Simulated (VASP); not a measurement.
# YGe2Ru2 (I4/mmm) in VASP: a series of runs

Runs on YGe2Ru2. Level: PBEsol. Tasks: relaxation of shape and atoms at fixed volume, single point.

All numbers are computed with VASP 6.6.1; they aren't measurements. Logs are shortened: lines on timing, memory, paths and dates and some standing lists are left out, and cuts for length are marked.

## 1. The cell of the first run

Symmetry: I4/mmm, No. 139, tetragonal system. Conventional cell: a = 4.115 Å, b = 4.115 Å, c = 9.611 Å, α = 90.00°, β = 90.00°, γ = 90.00°. Within 4.2 Å of Y (site symmetry 4/mmm) lie 10 Ge at 3.16 to 3.58 Å and 8 Ru at 3.16 Å and 4 Y at 4.12 Å. Ge (site symmetry 4mm) has 4 Ru at 2.37 Å and 1 Ge at 2.45 Å and 4 Y at 3.16 Å within 3.2 Å. Within 3.2 Å of Ru (site symmetry -4m2) lie 4 Ge at 2.37 Å and 4 Ru at 2.91 Å and 4 Y at 3.16 Å.

## 2. Relaxation of shape and atoms at fixed volume, PBEsol (16.28 Å³/atom)

Contents of INCAR:

```
SYSTEM = YGe2Ru2
ALGO     = Normal         ! electronic algorithm
EDIFF    = 1E-7           ! SCF threshold, eV
EDIFFG   = -0.01          ! ionic threshold
ENCUT    = 500            ! plane-wave cutoff, eV
GGA      = PS             ! functional
GGA_COMPAT= .FALSE.      
IBRION   = 2              ! ionic algorithm
ISIF     = 4              ! what is computed and relaxed
ISMEAR   = 0              ! smearing method
LASPH    = .TRUE.         ! aspherical terms in the spheres
LCHARG   = .FALSE.        ! write CHGCAR
LREAL    = .FALSE.        ! projectors in reciprocal space
LWAVE    = .FALSE.        ! write WAVECAR
NELM     = 120            ! most SCF steps
NELMIN   = 4            
NSW      = 50             ! ionic steps
PREC     = Accurate       ! precision mode
SIGMA    = 0.1            ! smearing width, eV
```

Contents of KPOINTS:

```
k-points
0
G
  12 12 12
  0 0 0
```

Contents of POSCAR:

```
YGe2Ru2
1.0
   -2.0576270664      2.0576270664      4.8054390513
    2.0576270664     -2.0576270664      4.8054390513
    2.0576270664      2.0576270664     -4.8054390513
Y Ge Ru
1 2 2
Direct
    0.0000000000      0.0000000000      0.0000000000
    0.3724003964      0.3724003964      0.0000000000
    0.6275996036      0.6275996036      0.0000000000
    0.7500000000      0.2500000000      0.5000000000
    0.2500000000      0.7500000000      0.5000000000
```

Potentials or basis: VASP PAW PBE potentials, release 64 (Y_sv, Ge_d, Ru_pv).

The run is started by

```
> cat potpaw_PBE.64/Y_sv/POTCAR potpaw_PBE.64/Ge_d/POTCAR potpaw_PBE.64/Ru_pv/POTCAR > POTCAR
> mpirun -np 1 vasp_std > vasp.out
```

OUTCAR:

```text
SYSTEM = YGe2Ru2
   EDIFF = 1E-7
   EDIFFG = -0.01
   ENCUT = 500
   GGA = PS
   IBRION = 2
   ISIF = 4
   ISMEAR = 0
   LASPH = .TRUE.
   LREAL = .FALSE.
   NELM = 120
   NELMIN = 4
   NSW = 50
   PREC = Accurate

 ion  position               nearest neighbor table
   1  0.000  0.000  0.000-   3 3.16   3 3.16   3 3.16   2 3.16   3 3.16   2 3.16   2 3.16   2 3.16
                             5 3.16   4 3.16   5 3.16   4 3.16   4 3.16   4 3.16   5 3.16   5 3.16
   2  0.372  0.372  0.000-   4 2.37   5 2.37   5 2.37   4 2.37   3 2.45   1 3.16   1 3.16   1 3.16
                             1 3.16   1 3.58
   3  0.628  0.628  0.000-   5 2.37   4 2.37   4 2.37   5 2.37   2 2.45   1 3.16   1 3.16   1 3.16
                             1 3.16   1 3.58
   4  0.750  0.250  0.500-   2 2.37   3 2.37   2 2.37   3 2.37   5 2.91   5 2.91   5 2.91   5 2.91
                             1 3.16   1 3.16   1 3.16   1 3.16
   5  0.250  0.750  0.500-   2 2.37   3 2.37   2 2.37   3 2.37   4 2.91   4 2.91   4 2.91   4 2.91
                             1 3.16   1 3.16   1 3.16   1 3.16

  LATTYP: Found a body centered tetragonal cell.
 ALAT       =     4.1152541328
 C/A-ratio  =     2.3354276048

  Lattice vectors:

 A1 = (  -2.0576270664,   2.0576270664,   4.8054390513)
 A2 = (   2.0576270664,  -2.0576270664,   4.8054390513)
 A3 = (   2.0576270664,   2.0576270664,  -4.8054390513)

Analysis of symmetry for initial positions (statically):
=====================================================================
 Subroutine PRICEL returns:
 Original cell was already a primitive cell.

 Routine SETGRP: Setting up the symmetry group for a
 body centered tetragonal supercell.

 Subroutine GETGRP returns: Found 16 space group operations
 (whereof 16 operations were pure point group operations)
 out of a pool of 16 trial point group operations.

The static configuration has the point symmetry D_4h.

Analysis of symmetry for dynamics (positions and initial velocities):
=====================================================================
 Subroutine PRICEL returns:
 Original cell was already a primitive cell.

 Routine SETGRP: Setting up the symmetry group for a
 body centered tetragonal supercell.

 Subroutine GETGRP returns: Found 16 space group operations
 (whereof 16 operations were pure point group operations)
 out of a pool of 16 trial point group operations.

The dynamic configuration has the point symmetry D_4h.

 Subroutine INISYM returns: Found 16 space group operations
 (whereof 16 operations are pure point group operations),
 and found     1 'primitive' translations

----------------------------------------------------------------------------------------

                                     Primitive cell

  volume of cell :      81.3816

  direct lattice vectors                    reciprocal lattice vectors
    -2.057627066  2.057627066  4.805439051     0.000000000  0.242998359  0.104048765
     2.057627066 -2.057627066  4.805439051     0.242998359  0.000000000  0.104048765
     2.057627066  2.057627066 -4.805439051     0.242998359  0.242998359  0.000000000

  length of vectors
     5.617820108  5.617820108  5.617820108     0.264337564  0.264337564  0.343651575

  position of ions in fractional coordinates (direct lattice)
     0.000000000  0.000000000  0.000000000
     0.372400396  0.372400396  0.000000000
     0.627599604  0.627599604  0.000000000
     0.750000000  0.250000000  0.500000000
     0.250000000  0.750000000  0.500000000

  ion indices of the primitive-cell ions
   primitive index   ion index
                 1           1
                 2           2
                 3           3
                 4           4
                 5           5

----------------------------------------------------------------------------------------

 KPOINTS: k-points

Automatic generation of k-mesh.
 Grid dimensions read from file:
 generate k-points for:   12   12   12

 Generating k-lattice:

  Cartesian coordinates                     Fractional coordinates (reciprocal lattice)
     0.000000000  0.020249863  0.008670730     0.083333333 -0.000000000  0.000000000
     0.020249863  0.000000000  0.008670730    -0.000000000  0.083333333  0.000000000
     0.020249863  0.020249863  0.000000000     0.000000000  0.000000000  0.083333333

  Length of vectors
     0.022028130  0.022028130  0.028637631

  Shift w.r.t. Gamma in fractional coordinates (k-lattice)
     0.000000000  0.000000000  0.000000000

 Subroutine IBZKPT returns following result:
 ===========================================

 Found    163 irreducible k-points:

 Following reciprocal coordinates:
            Coordinates               Weight
  0.000000  0.000000  0.000000      1.000000
  0.083333 -0.000000  0.000000      8.000000
  0.166667 -0.000000  0.000000      8.000000
  0.250000 -0.000000  0.000000      8.000000
  0.333333  0.000000  0.000000      8.000000
  0.416667 -0.000000  0.000000      8.000000
[... 16 lines left out ...]
  0.500000  0.166667  0.000000     16.000000
 -0.416667  0.166667 -0.000000     16.000000
 [... further k-points ...]
   k-points           NKPTS =    163   k-points in BZ     NKDIM =    163   number of bands    NBANDS=     40
   number of dos      NEDOS =    301   number of ions     NIONS =      5
   total plane-waves  NPLWV =  74088
   dimension x,y,z NGX =    42 NGY =   42 NGZ =   42
   dimension x,y,z NGXF=    84 NGYF=   84 NGZF=   84
   ions per type =               1   2   2
   NGX,Y,Z   is equivalent  to a cutoff of  12.43, 12.43, 12.43 a.u.
   NGXF,Y,Z  is equivalent  to a cutoff of  24.86, 24.86, 24.86 a.u.
 SYSTEM =  YGe2Ru2
   PREC   = accura    normal or accurate (medium, high low for compatibility)
   ISTART =      0    job   : 0-new  1-cont  2-samecut
   ICHARG =      2    charge: 1-file 2-atom 10-const
   ISPIN  =      1    spin polarized calculation?
   LNONCOLLINEAR =      F non collinear calculations
   LSORBIT =      F    spin-orbit coupling
   LASPH  =      T    aspherical Exc in radial PAW
   ENCUT  =  500.0 eV  36.75 Ry    6.06 a.u.  10.24 10.24 10.24*2*pi/ulx,y,z
   NELM   =    120;   NELMIN=  4; NELMDL= -5     # of ELM steps
   EDIFF  = 0.1E-06   stopping-criterion for ELM
   LREAL  =      F    real-space projection
   EDIFFG = -.1E-01   stopping-criterion for IOM
   NSW    =     50    number of steps for IOM
   IBRION =      2    ionic relax: 0-MD 1-quasi-New 2-CG
   NFREE  =      1    steps in history (QN), initial steepest desc. (CG)
   ISIF   =      4    stress and relaxation
   ISYM   =      2    0-nonsym 1-usesym 2-fastsym
   POTIM  = 0.5000    time-step for ionic-motion
   TEBEG  =    0.0;   TEEND  =   0.0 temperature during run
   PSTRESS=    0.0 pullay stress
   NELECT =      67.0000    total number of electrons
   NUPDOWN=      -1.0000    fix difference up-down
   EMIN   =  10.00;   EMAX   =-10.00  energy-range for DOS
   EFERMI =   0.00;   METHOD = LEGACY
   ISMEAR =     0;   SIGMA  =   0.10  broadening in eV -4-tet -1-fermi 0-gaus
   EFERMI_NEDOS =   21; number of points for ismear=-14 and -15
   IALGO  =     38    algorithm
   IMIX   =      4    mixing-type and parameters
     AMIX     =   0.40;   BMIX     =  1.00
     AMIX_MAG =   1.60;   BMIX_MAG =  1.00
  volume/ion in A,a.u.               =      16.28       109.84
  Fermi-wavevector in a.u.,A,eV,Ry     =   1.534350  2.899500 32.031223  2.354228
  Thomas-Fermi vector in A             =   2.641290
   LORBIT       =      0    0 simple, 1 ext, 2 COOP (PROOUT), +10 PAW based schemes
   GGA     = PS    functional components
   LHFCALC =     F    Hartree Fock is set to
   AEXX    =    0.0000 exact exchange contribution
   IVDW    =     0    specifies the selected vdW correction
   LEPSILON=     F    determine dielectric tensor
   LRPA    =     F    only Hartree local field effects (RPA)
 conjugate gradient relaxation of ions
 non-spin polarized calculation
 Gauss-broadening in eV      SIGMA  =   0.10
  energy-cutoff  :      500.00
  volume of cell :       81.38
 maximum number of plane-waves:      2106
 NGX is ok and might be reduce to    42
   NGX = 21   NGY = 21   NGZ = 21

--------------------------------------- Ionic step        1  -------------------------------------------

 number of electron      66.9999998 magnetization

 Free energy of the ion-electron system (eV)
  ---------------------------------------------------
  ext. energy  EPLUGINS =         0.00000000
  ---------------------------------------------------
  free energy    TOTEN  =       -40.18053745 eV

  energy without entropy =      -40.16627114  energy(sigma->0) =      -40.17340430

------------------------ aborting loop because EDIFF is reached ----------------------------------------

  FORCE on cell =-STRESS in cart. coord.  units (eV):
  Direction    XX          YY          ZZ          XY          YZ          ZX
  --------------------------------------------------------------------------------------
  -------------------------------------------------------------------------------------
  Total        5.9200082      5.9200082      5.4599777      0.0000000      0.0000000      0.0000000
  in kB      116.5484493    116.5484493    107.4917322      0.0000000      0.0000000      0.0000000
  external PRESSURE =     113.5295436 kB  Pullay stress =       0.0000000 kB
[... 141 lines left out ...]
  energy  without entropy=      -40.1713806951  energy(sigma->0) =      -40.17855891

--------------------------------------- Ionic step        5  -------------------------------------------

 number of electron      67.0000009 magnetization

 Free energy of the ion-electron system (eV)
  ---------------------------------------------------
  ext. energy  EPLUGINS =         0.00000000
  ---------------------------------------------------
  free energy    TOTEN  =       -40.18598362 eV

  energy without entropy =      -40.17174684  energy(sigma->0) =      -40.17886523

 E-fermi :   8.5492     XC(G=0): -12.5540

 val. band max:        8.5479824426   @ k =  -0.4167   0.2500   0.0833
 cond. band min:       8.5528841884   @ k =  -0.3333   0.2500  -0.0000
 fundamental gap:      0.0049017457
 Fermi energy:         8.5492306628

 k-point     1 :       0.0000    0.0000    0.0000
  band No.  band energies     occupation
      1     -33.6941      2.00000
      2     -33.6941      2.00000
      3     -33.6711      2.00000
      4     -33.4719      2.00000
      5     -33.4455      2.00000
      6     -33.4455      2.00000
[... 1021 lines left out ...]
     39      12.7457      0.00000
     40      13.3613      0.00000

 [... further k-points ...]
[... 5 lines left out ...]
  --------------------------------------------------------------------------------------
  -------------------------------------------------------------------------------------
  Total        5.4332929      5.4332929      5.4867822      0.0000000     -0.0000000      0.0000000
  in kB      106.9663825    106.9663825    108.0194382      0.0000000     -0.0000000      0.0000000
  external PRESSURE =     107.3174011 kB  Pullay stress =       0.0000000 kB
[... 20 lines left out ...]
  FREE ENERGIE OF THE ION-ELECTRON SYSTEM (eV)
  ---------------------------------------------------
  free  energy   TOTEN  =       -40.1859836206 eV

  energy  without entropy=      -40.1717468362  energy(sigma->0) =      -40.17886523

 reached required accuracy - stopping structural energy minimisation
```

It took 22 min on 1 thread of Intel Xeon 6975P-C (Granite Rapids), shared host; peak memory 0.65 GiB.

Results:

| Item | Value |
| --- | --- |
| Free energy | -40.1860 eV |
| Energy gained by relaxing | 1.1 meV/atom |
| Ionic steps | 5 |
| Pressure after relaxing | 10.7 GPa |
| Largest force after relaxing | 0.004 eV/Å |
| Band gap on the k mesh | zero (an odd number of electrons rules out a gap without spin polarisation) |

Forces in eV/Å, atoms in the order of the input:
```
Y    0.000  0.000  0.000
Ge   0.000  0.000  0.004
Ge   0.000  0.000 -0.004
Ru   0.000  0.000  0.000
Ru   0.000  0.000  0.000
```

The path:
```
step  energy change (eV)  largest force (eV/Å)  pressure (GPa)  volume (Å³)
   1              0.0000                0.3469           11.35        81.38
   2             -0.0041                0.1006           10.61        81.38
   3             -0.0048                0.0257           10.81        81.38
   4             -0.0052                0.0157           10.77        81.38
   5             -0.0054                0.0044           10.73        81.38
```

Final structure:
```
Y Ge Ru
1.0
    -2.05642    2.05642    4.81110
     2.05642   -2.05642    4.81110
     2.05642    2.05642   -4.81110
Y Ge Ru
1 2 2
Direct
  0.00000 0.00000 0.00000
  0.37406 0.37406 0.00000
  0.62594 0.62594 0.00000
  0.75000 0.25000 0.50000
  0.25000 0.75000 0.50000
```

Caveat: the PAW data sets were made with another functional, which shifts forces and pressure a little.

(Part 1 of 2 ends here.)
